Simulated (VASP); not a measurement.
## ZrTiGe2: energy above the fitted minimum against volume, fitted and tested on a withheld row

System: ZrTiGe2, 1 Zr, 2 Ge and 1 Ti in the cell, space group R-3m. It takes the structure of a Materials Project entry for ZrTiC2 (space group 166 there), with some of its atoms replaced by other elements, volume scaled by an estimate. From the study “A VASP study of ZrTiGe2 (vdW-DF2): structure first, properties next”.

Method: Birch-Murnaghan fit, vdW-DF2; plane waves and PAW; invented cell (VASP 6.6.1). The k-sampling is coarse for a metal, so the Fermi level, pressures and the shape of the cell carry errors. All values are for a static lattice at zero temperature.

Results; the value marked ? is withheld:

```csv
volume (Å³/atom),energy above the fitted minimum (eV/atom)
19.157,?
19.564,0.01225
19.972,0.00354
20.38,0.00011
20.787,0.00139
21.195,0.00691
21.602,0.01625
```

What energy above the fitted minimum should the row at volume = 19.157 Å³/atom hold? Fit a suitable law to the other rows.

**Law.** Energy against volume follows the Birch–Murnaghan form, which is a polynomial in the Eulerian strain: third order, a cubic in t = (V/20.38)^(−2/3) − 1. In symbols, E = c0 + c1 t + c2 t² + c3 t³, with energy above the fitted minimum in eV/atom.

**Fit.** Least squares on 6 rows gives c0 = 1.0558e-4, c1 = 0.0743413, c2 = 13.1688 and c3 = 2.1854.

```csv
volume (Å³/atom),t,computed,fit,computed − fit
19.564,0.027616,0.01225,0.012248,0.000002
19.972,0.013573,0.00354,0.003546,-0.000006
20.38,0,0.00011,0.000106,0.000004
20.787,-0.013096,0.00139,0.001386,0.000004
21.195,-0.025802,0.00691,0.006917,-0.000007
21.602,-0.038077,0.01625,0.016247,0.000003
```

The slope vanishes at t = -0.002825, so the minimum lies at V = 20.38 × (1 + t)^(−3/2) = 20.47 Å³/atom. There B = V d²E/dV² = (4/9)(1 + t)² (d²E/dt²) / V = 91 GPa.

**Prediction.** At volume = 19.157 Å³/atom, t = 0.04212, so the law predicts 0.026763 eV/atom. The computed value is 0.02679 eV/atom, 0.000027 above the prediction. The row lies beyond the fitted rows, so this is an extrapolation. The miss is 5.7 times the rms residual of the fit, 0.000005.

Wall times in the study that this comes from, which may hold more runs than are used here (VASP, vdW-DF2, ZrTiGe2, 4 atoms, cutoff 410 eV), all on 2 MPI ranks of AMD EPYC 9R45 (Zen 5), shared host:

| run | k-mesh | runs | wall time |
| --- | --- | --- | --- |
| cell relaxation | 5×5×5 | 1 | 9.9 min |
| cell relaxation | 7×7×7 | 1 | 7.7 min |
| SCF | 7×7×7 | 8 | 2.3 to 3.2 min each |
| SCF and bands | 7×7×7 | 1 | 6.1 min |
| SCF and DOS | 10×10×10 | 1 | 5.8 min |

[Lines on the potential files, build, host, timing and source positions are cut from VASP's logs without a mark.]

[Logs are printed without paths, hosts, clocks, repeated set-up lines and the standing remarks that a program may print on its own settings, such as how far it seeks lower states.]

[Hosts, paths, dates, database ids (printed as entryN), source tags and the programs' standing remarks are cut or masked in the printed files.]

[A measured line is paired with the nearest computed mode of its activity, which favours agreement.]

[In band tables of VASP the shares of atoms and orbitals are scaled to a sum of 1 inside the atoms' spheres.]
